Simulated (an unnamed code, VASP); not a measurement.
# Cross-check of CdSe between VASP and the unnamed code

One calculation is typed for both programs; each brings its own data sets and cutoff. How far apart do they land?

Method: plane waves, with VASP 6.6.1 beside it; band structure at LDA, band structure at LDA, spin-orbit coupling and band structure at r2SCAN, spin-orbit coupling, in the unnamed code.

## 1. The structure

It takes space group Fm-3m (No. 225, cubic). The conventional cell has a = 5.748 Å, b = 5.748 Å, c = 5.748 Å, α = 90.00°, β = 90.00°, γ = 90.00°. Nearest to Cd lie 6 Se at 2.87 Å. Nearest to Se lie 6 Cd at 2.87 Å. Farther neighbours and most contacts between anions are not listed.

Coordinates:

```cif
data_structure
_symmetry_space_group_name_H-M 'Fm-3m'
_symmetry_Int_Tables_number 225
_cell_length_a 5.7479
_cell_length_b 5.7479
_cell_length_c 5.7479
_cell_angle_alpha 90.000
_cell_angle_beta 90.000
_cell_angle_gamma 90.000
_cell_volume 189.90
loop_
_atom_site_label
_atom_site_type_symbol
_atom_site_symmetry_multiplicity
_atom_site_Wyckoff_symbol
_atom_site_fract_x
_atom_site_fract_y
_atom_site_fract_z
_atom_site_occupancy
Cd1 Cd 4 a 0.00000 0.00000 0.00000 1
Se1 Se 4 b 0.50000 0.00000 0.00000 1
```

## 2. The unnamed code: band structure, LDA

The unnamed code runs on its default PAW (the set named soft_2) files.

The same path points are solved in both programs, so levels can be compared one by one.

input.yaml reads:

```yaml
crystal:
  lattice:
    - [0.0, 2.873958, 2.873958]
    - [2.873958, 0.0, 2.873958]
    - [2.873958, 2.873958, 0.0]
  atoms:
    - { symbol: Cd, position: [0.0, 0.0, 0.0] }
    - { symbol: Se, position: [0.5, 0.5, 0.5] }
hamiltonian:
  xc: lda
  pseudopotentials: { kind: paw }
kpoints:
  mp_grid: { grid: [6, 6, 6] }
  band_path:
    path:
      - [0.0, 0.0, 0.0]
      - [0.16667, 0.0, 0.16667]
      - [0.33333, 0.0, 0.33333]
      - [0.5, 0.0, 0.5]
      - [0.5, 0.08333, 0.58333]
      - [0.5, 0.19444, 0.69444]
      - [0.5, 0.25, 0.75]
      - [0.45833, 0.29167, 0.75]
      - [0.40278, 0.34722, 0.75]
      - [0.375, 0.375, 0.75]
      - [0.20833, 0.20833, 0.41667]
      - [0.08333, 0.08333, 0.16667]
      - [0.0, 0.0, 0.0]
      - [0.22222, 0.22222, 0.22222]
      - [0.38889, 0.38889, 0.38889]
      - [0.51389, 0.47222, 0.51389]
      - [0.55556, 0.38889, 0.55556]
      - [0.61111, 0.27778, 0.61111]
      - [0.61111, 0.25, 0.63889]
      - [0.56944, 0.25, 0.68056]
      - [0.51389, 0.25, 0.73611]
      - [0.5, 0.27778, 0.72222]
      - [0.5, 0.38889, 0.61111]
      - [0.5, 0.47222, 0.52778]
      - [0.48611, 0.48611, 0.52778]
      - [0.43056, 0.43056, 0.63889]
      - [0.38889, 0.38889, 0.72222]
      - [0.59722, 0.19444, 0.59722]
      - [0.55556, 0.11111, 0.55556]
      - [0.5, 0.0, 0.5]
    npoints: 1
scf:
  occupations: { method: gaussian, width: 0.03 }
  n_extra_bands: 7
output:
  forces: true
  stress: true
  eigenvalues: true
```

Launch:

```sh
dft run input.yaml --threads 2 --pin off --max-ram 4608MiB --backend cpu --events-out ev --progress --plain --runs-dir out
```

Numbers of over 12 decimals in the logs are rounded to 6 here.

The program printed:

```text
scf.n_extra_bands = 7 over 18 filled bands (N_el = 36.0): the run solves 25 bands
Engine: dft, aarch64-unknown-linux-gnu
Pseudopotentials: kind: paw
Pseudopotential: Cd, paw, valence charge 20, recommended cutoff 420 eV (normal), Cd.paw
Pseudopotential: Se, paw, valence charge 16, recommended cutoff 420 eV (normal), Se.paw
Functional definition: SPW92
  exchange = slater_x
  correlation = pw_c
Crystal: 2 atoms, lattice volume = 47.476 Å³
Basis set: ecut = 420 eV, 941 PW (Γ)
Bands: 25, of which v1, the nominal top of the filled ones, is band 18 counted from 1 (17 counted from 0)
Symmetry: 48 space group operations
Space group: Fm-3m (ITA 225), of the structure as read, at distance tolerance 3.6e-5 Å
k-points: 16 of 216
Non-local potential: Cd, projectors of the file, l = 0: 3, l = 1: 2, l = 2: 2, l = 3: 1
Non-local potential: Se, projectors of the file, l = 0: 2, l = 1: 2, l = 2: 3, l = 3: 1
PAW form: soft (Blöchl's): semilocal exchange-correlation on the pseudo side does not see the compensation charge
PAW frozen core: Cd, regenerated for the run's functional, and the local potential with it (the file was generated under x = pbe(κ = 0.804, μ = 0.219515), c = pbe(β = 0.066725))
PAW frozen core: Se, regenerated for the run's functional, and the local potential with it (the file was generated under x = pbe(κ = 0.804, μ = 0.219515), c = pbe(β = 0.066725))
PAW one-centre angular grid: Cd, 590 points (default); XC on 64 Gauss nodes
PAW one-centre angular grid: Se, 590 points (default); XC on 64 Gauss nodes
Initial density: superposition of atomic densities (neutral atoms: chi_scale 0, normalization atom), corrected by the library's trained network
Initial wavefunctions: pseudopotential atomic-orbital guess
Functional: x = slater, c = lda
SCF iter   1: F=—  HF=-13501.984572 eV  |F-HF|=—  |Δ(HF+E_count)|=         —  Δρ=7.53e-3  dr2=1.79e-2  ethr=1.77e-3  ⟨swp⟩=5.6  Hψ=1772  notcnv=0
preconditioner: auto → LDOS  [insulator: Δε(μ)=0.790 eV  Ē_g=14.639 eV  σ=0.030 eV  W_gap=0.75  n_scr=14 (ndim 8)  ℏωp=22.9 eV  f_vac=0.035  D(μ)=2.42/eV (n_scr^D=14)  ε∞_Penn≈3.4  β→1.0]
SCF iter   2: F=—  HF=-13501.981072 eV  |F-HF|=—  |Δ(HF+E_count)|=   3.50e-3  Δρ=3.68e-3  dr2=3.65e-3  ethr=4.96e-5  ⟨swp⟩=2.0  Hψ=891  notcnv=0  defer=37
SCF iter   3: F=—  HF=-13501.979287 eV  |F-HF|=—  |Δ(HF+E_count)|=   1.78e-3  Δρ=5.62e-4  dr2=1.40e-4  ethr=1.01e-5  ⟨swp⟩=2.0  Hψ=721  notcnv=0  defer=37
SCF iter   4: F=—  HF=-13501.979243 eV  |F-HF|=—  |Δ(HF+E_count)|=   4.45e-5  Δρ=1.56e-4  dr2=9.14e-6  ethr=3.90e-7  ⟨swp⟩=2.0  Hψ=588  notcnv=0  defer=37
SCF iter   5: F=—  HF=-13501.979198 eV  |F-HF|=—  |Δ(HF+E_count)|=   4.50e-5  Δρ=3.93e-5  dr2=8.67e-7  ethr=2.54e-8  ⟨swp⟩=2.0  Hψ=544  notcnv=0  defer=37
SCF iter   6: F=-13501.979197 eV  HF=-13501.979198 eV  |F-HF|=3.95e-8  |Δ(HF+E_count)|=   1.59e-7  Δρ=8.12e-6  dr2=4.25e-8  ethr=2.78e-10  ⟨swp⟩=7.6  Hψ=1780  notcnv=0
SCF 1 converged in 6 iterations: F = -13501.979197 eV  dr2 = 4.25e-8
  greatest PAW one-centre occupation: 1.000 electrons in one spin orbital (limit 2), on the Cd atom at site 0 (counted from 0), in its partial waves of l = 0
NSCF: frozen V_eff on 30 k-points
SCF converged after 6 iterations
Free energy (F): -13501.979197 eV
Harris-Foulkes:  -13501.979198 eV  (|F-HF|=3.95e-8)
Internal energy: -13501.978101 eV  (E = F + TS)
E sigma→0 (E₀):  -13501.978649 eV
Entropy (-TS):   -0.001097 eV (-0.548 meV/atom)
Fermi energy:    9.668239 eV
--- Per-component energies (eV) ---
  E_band       = -817.719488
  E_kinetic    = 623.159653
  E_local      = -5526.980755  (includes V_loc(G=0)·N_el)
  E_nonlocal   = -547.632254
  E_hartree    = 2640.981008
  E_xc         = -278.312980
  E_vxc        = -318.834502  (∫ρ·V_xc dr)
  E_paw        = -5775.180578  (= ΣΔE_a)
  E_vpaw       = -329.401483  (= ΣTr[D̂ρ^β])
  E_aug_tail   = -0.000517  (compensation charges beyond the density's cutoff)
  E_ewald      = -4640.995608
  E_core_change = 2.983931  (= ΣΔE_core)
  E_smearing   = -0.001097  (= −TS)
  E_closure    = -0.000000  (closes the sum)
  Σ components = -13501.979197   (vs F -13501.979197, Δ=0.00e0)
--- Forces (eV/Å), atoms counted from 1 ---
  atom   1  Cd    -0.00000000     0.00000000     0.00000000
  atom   2  Se    -0.00000000     0.00000000     0.00000000
  max |Σ_I F_I| component: 5.19e-30 eV/Å
--- Stress (GPa, compression-positive) ---
       -5.919020      -0.000000       0.000000
        0.000000      -5.919020       0.000000
       -0.000000       0.000000      -5.919020
  P = ⅓ Tr σ = -5.9190 GPa (-59.190 kbar)
--- Band table (eV; the first three rows and the last of 16) ---
  k-point 0: bands = [... 14 lower, 1.8218, 9.0598, 9.0598, 9.0598, 9.5194, 18.3464, 18.3464, 18.3464, ... 3 higher]
  k-point 1: bands = [... 14 lower, 1.8545, 7.0471, 9.1889, 9.1889, 11.4818, 16.4743, 17.2082, 17.2082, ... 3 higher]
  k-point 2: bands = [... 14 lower, 1.9251, 5.3470, 9.4808, 9.4808, 12.5709, 15.4553, 15.5049, 15.5049, ... 3 higher]
  k-point 15: bands = [... 14 lower, 2.3642, 6.0513, 6.7305, 7.0487, 11.4009, 16.0505, 16.6131, 18.0254, ... 3 higher]
```

Elapsed: 2.2 s, on 2 threads of Arm Neoverse N1, shared host; peak memory 0.28 GiB.

## 3. VASP: band structure, LDA

The same cell, functional (in two slightly different forms), mesh and smearing now go to VASP, with its own data sets and cutoff.

Lines of VASP's logs that name or quote its potential files are left out.

INCAR reads:

```
SYSTEM = CdSe
PREC = Accurate
ENCUT = 350
EDIFF = 1E-06
NELM = 100
ISMEAR = 0
SIGMA = 0.03
LREAL = .FALSE.
ALGO = Normal
GGA = CA
NBANDS = 21
LORBIT = 11
LWAVE = .FALSE.
LCHARG = .FALSE.
KPAR = 4
LASPH = .TRUE.
```

POSCAR reads:

```
CdSe
1.0
    0.0000000000      2.8739580000      2.8739580000
    2.8739580000      0.0000000000      2.8739580000
    2.8739580000      2.8739580000      0.0000000000
Cd Se
1 1
Direct
    0.0000000000      0.0000000000      0.0000000000
    0.5000000000      0.5000000000      0.5000000000
```

KPOINTS reads:

```
Automatic mesh
0
Gamma
6 6 6
0 0 0
```

KPOINTS_OPT reads:

```
Line mode
10
Line-mode
Reciprocal
  0.00000000   0.00000000   0.00000000 GAMMA
  0.50000000   0.00000000   0.50000000 X

  0.50000000   0.00000000   0.50000000 X
  0.50000000   0.25000000   0.75000000 W

  0.50000000   0.25000000   0.75000000 W
  0.37500000   0.37500000   0.75000000 K

  0.37500000   0.37500000   0.75000000 K
  0.00000000   0.00000000   0.00000000 GAMMA

  0.00000000   0.00000000   0.00000000 GAMMA
  0.50000000   0.50000000   0.50000000 L

  0.50000000   0.50000000   0.50000000 L
  0.62500000   0.25000000   0.62500000 U

  0.62500000   0.25000000   0.62500000 U
  0.50000000   0.25000000   0.75000000 W

  0.50000000   0.25000000   0.75000000 W
  0.50000000   0.50000000   0.50000000 L

  0.50000000   0.50000000   0.50000000 L
  0.37500000   0.37500000   0.75000000 K

  0.62500000   0.25000000   0.62500000 U
  0.50000000   0.00000000   0.50000000 X
```

The projector-augmented-wave data sets are Cd and Se (LDA family, release 64).

Launch:

```sh
mpirun -np 4 vasp_std
```

The program printed:

```text
[banner, memory and clock lines left out]
running    4 mpi-ranks, on    1 nodes
 distrk:  each k-point on    1 cores,    4 groups
 distr:  one band on    1 cores,    1 groups

 POSCAR found type information on POSCAR CdSe
 POSCAR found :  2 types and       2 ions
 LDA part: xc-table for (Slater(with rela. corr.)+CA(PZ))
 , standard interpolation
 POSCAR, INCAR and KPOINTS ok, starting setup
 FFT: planning ... GRIDC
 FFT: planning ... GRID_SOFT
 FFT: planning ... GRID
 WAVECAR not read
 entering main loop
       N       E                     dE             d eps       ncg     rms          rms(c)
DAV:   1     0.893519247507E+02    0.89352E+02   -0.68234E+03   712   0.568E+02
DAV:   2    -0.359031234249E+01   -0.92942E+02   -0.86891E+02   762   0.182E+02
DAV:   3    -0.692373062607E+01   -0.33334E+01   -0.33183E+01   787   0.356E+01
DAV:   4    -0.693413674360E+01   -0.10406E-01   -0.10405E-01   742   0.192E+00
DAV:   5    -0.693417288625E+01   -0.36143E-04   -0.36142E-04   785   0.108E-01    0.548E+00
DAV:   6    -0.654729752844E+01    0.38688E+00   -0.36941E-01   813   0.685E+00    0.464E+00
DAV:   7    -0.652059253508E+01    0.26705E-01   -0.73748E-02   757   0.161E+00    0.217E+00
DAV:   8    -0.651594909129E+01    0.46434E-02   -0.82267E-03   752   0.814E-01    0.183E-01
DAV:   9    -0.651572338671E+01    0.22570E-03   -0.43575E-04   772   0.223E-01    0.350E-02
DAV:  10    -0.651572340530E+01   -0.18585E-07   -0.57053E-05   755   0.777E-02    0.294E-02
DAV:  11    -0.651572492913E+01   -0.15238E-05   -0.43728E-06   777   0.131E-02    0.775E-03
DAV:  12    -0.651572480365E+01    0.12549E-06   -0.20988E-07   391   0.234E-03
   1 F= -.65157248E+01 E0= -.65151766E+01  d E =-.109639E-02
 Start KPOINTS_OPT (optional k-point list driver)
k-point batch [1-16\100]
       N       E                     dE             ncg
DAV:   1     0.344963655668E+03   -0.54918E+04      704
DAV:   2    -0.117181736758E+04   -0.15168E+04      768
DAV:   3    -0.122750214520E+04   -0.55685E+02      805
DAV:   4    -0.122766334109E+04   -0.16120E+00      757
DAV:   5    -0.122766394694E+04   -0.60585E-03      837
DAV:   6    -0.122766395123E+04   -0.42854E-05      769
DAV:   7    -0.122766395126E+04   -0.33593E-07      684
[...]
k-point batch [97-100\100]
       N       E                     dE             ncg
DAV:   1     0.629752034654E+04   -0.19895E+04      184
DAV:   2     0.594638398415E+04   -0.35114E+03      191
DAV:   3     0.593466504174E+04   -0.11719E+02      208
DAV:   4     0.593463029571E+04   -0.34746E-01      188
DAV:   5     0.593463015122E+04   -0.14449E-03      219
DAV:   6     0.593463015007E+04   -0.11479E-05      191
DAV:   7     0.593463015006E+04   -0.10345E-07      195
```

OUTCAR, selected parts (step 3):

```text
ion  position               nearest neighbor table
   1  0.000  0.000  0.000-   2 2.87   2 2.87   2 2.87   2 2.87   2 2.87   2 2.87
   2  0.500  0.500  0.500-   1 2.87   1 2.87   1 2.87   1 2.87   1 2.87   1 2.87

  LATTYP: Found a face centered cubic cell.
 ALAT       =     5.7479160000

 Subroutine GETGRP returns: Found 48 space group operations
 (whereof 48 operations were pure point group operations)

The static configuration has the point symmetry O_h .

 Found     16 irreducible k-points:

   k-points           NKPTS =     16   k-points in BZ     NKDIM =     16   number of bands    NBANDS=     21

   dimension x,y,z NGX =    28 NGY =   28 NGZ =   28
   dimension x,y,z NGXF=    56 NGYF=   56 NGZF=   56

   ENCUT  =  350.0 eV  25.72 Ry    5.07 a.u.   6.20  6.20  6.20*2*pi/ulx,y,z

   NELECT =      18.0000    total number of electrons

 k-points in reciprocal lattice and weights: Automatic mesh
   0.00000000  0.00000000  0.00000000       0.005
   0.16666667  0.00000000  0.00000000       0.037
   0.33333333  0.00000000  0.00000000       0.037
   0.50000000  0.00000000  0.00000000       0.019
   0.16666667  0.16666667  0.00000000       0.028
   0.33333333  0.16666667  0.00000000       0.111
   0.50000000  0.16666667  0.00000000       0.111
  -0.33333333  0.16666667  0.00000000       0.111
  -0.16666667  0.16666667  0.00000000       0.056
[...]
-0.33333333  0.33333333  0.16666667       0.111
  -0.33333333  0.50000000  0.16666667       0.056

 average (electrostatic) potential at core
       1 -39.6294       2 -61.4435

 E-fermi :   2.1486

 k-point     1 :       0.0000    0.0000    0.0000
  band No.  band energies     occupation
    ...
      6      -5.7073      2.00000
      7       1.5500      2.00000
      8       1.5500      2.00000
      9       1.5500      2.00000
     10       2.0279      2.00000
     11      10.7949      0.00000
     12      10.7949      0.00000
     13      10.7949      0.00000
     14      11.7093      0.00000
     15      11.7093      0.00000
    ...

 k-point     2 :       0.1667    0.0000    0.0000
  band No.  band energies     occupation
    ...
      5      -5.6740      2.00000
      6      -5.6740      2.00000
      7      -0.4624      2.00000
      8       1.6757      2.00000
      9       1.6757      2.00000
     10       3.9799      0.00000
     11       8.9638      0.00000
     12       9.6748      0.00000
     13       9.6748      0.00000
     14      11.4889      0.00000
    ...

 k-point     3 :       0.3333    0.0000    0.0000
  band No.  band energies     occupation
    ...
      5      -5.6026      2.00000
      6      -5.6026      2.00000
      7      -2.1730      2.00000
      8       1.9607      2.00000
      9       1.9607      2.00000
     10       5.0565      0.00000
     11       7.9597      0.00000
     12       7.9728      0.00000
     13       7.9728      0.00000
     14      11.9031      0.00000
    ...

  Total       -1.7593859     -1.7593859     -1.7593859      0.0000000     -0.0000000      0.0000000
  in kB      -59.3745663    -59.3745663    -59.3745663      0.0000000     -0.0000000      0.0000000
  external PRESSURE =     -59.3745663 kB  Pullay stress =       0.0000000 kB

  energy-cutoff  :      350.00
  volume of cell :       47.48
      direct lattice vectors                 reciprocal lattice vectors
     0.000000000  2.873958000  2.873958000    -0.173976098  0.173976098  0.173976098
     2.873958000  0.000000000  2.873958000     0.173976098 -0.173976098  0.173976098
     2.873958000  2.873958000  0.000000000     0.173976098  0.173976098 -0.173976098

 POSITION                                       TOTAL-FORCE (eV/Angst)
 -----------------------------------------------------------------------------------
      0.00000      0.00000      0.00000        -0.000000      0.000000     -0.000000
      2.87396      2.87396      2.87396         0.000000     -0.000000      0.000000
 -----------------------------------------------------------------------------------
    total drift:                               -0.000000      0.000000      0.000000

  FREE ENERGIE OF THE ION-ELECTRON SYSTEM (eV)
  ---------------------------------------------------
  free  energy   TOTEN  =        -6.5157248036 eV

  energy  without entropy=       -6.5146284135  energy(sigma->0) =       -6.51517661

 total charge
# of ion       s       p       d       tot
------------------------------------------
    1        0.423   0.234   9.537  10.195
    2        1.470   2.317   0.018   3.806
--------------------------------------------------
tot          1.894   2.551   9.555  14.000

[... 3 further parts left out ...]
```

The run ends at a pressure of -5.94 GPa.

## 4. Side by side

Known differences besides the PAW data sets themselves: the two LDA forms differ slightly; the data sets hold 36 valence electrons in the unnamed code (default PAW (the set named soft_2) files) and 18 in VASP; the cutoff is 420 eV in the unnamed code and 350 eV in VASP; the unnamed code makes its cores anew for this functional, VASP keeps those of its LDA data sets. Total energies have different zeros and are not compared.

The two programs side by side:

| quantity | unnamed code | VASP | difference |
| --- | --- | --- | --- |
| pressure (GPa) | -5.92 | -5.94 | +0.02 |

Levels from 3 eV below to 2 eV above the Fermi level differ by 8 meV r.m.s. and 28 meV at most; each VASP level is matched to the nearest of the unnamed code, which flatters the figure a little. The unnamed code's pressure holds a Pulay correction of 0.03 GPa; VASP's holds none.

(Part 1 of 2 ends here.)

[Lines on the potential files, build, host, timing and source positions are cut from VASP's logs without a mark.]

[Logs are printed without paths, hosts, clocks, repeated set-up lines and the standing remarks that a program may print on its own settings, such as how far it seeks lower states.]

[Hosts, paths, dates, database ids (printed as entryN), source tags and the programs' standing remarks are cut or masked in the printed files.]
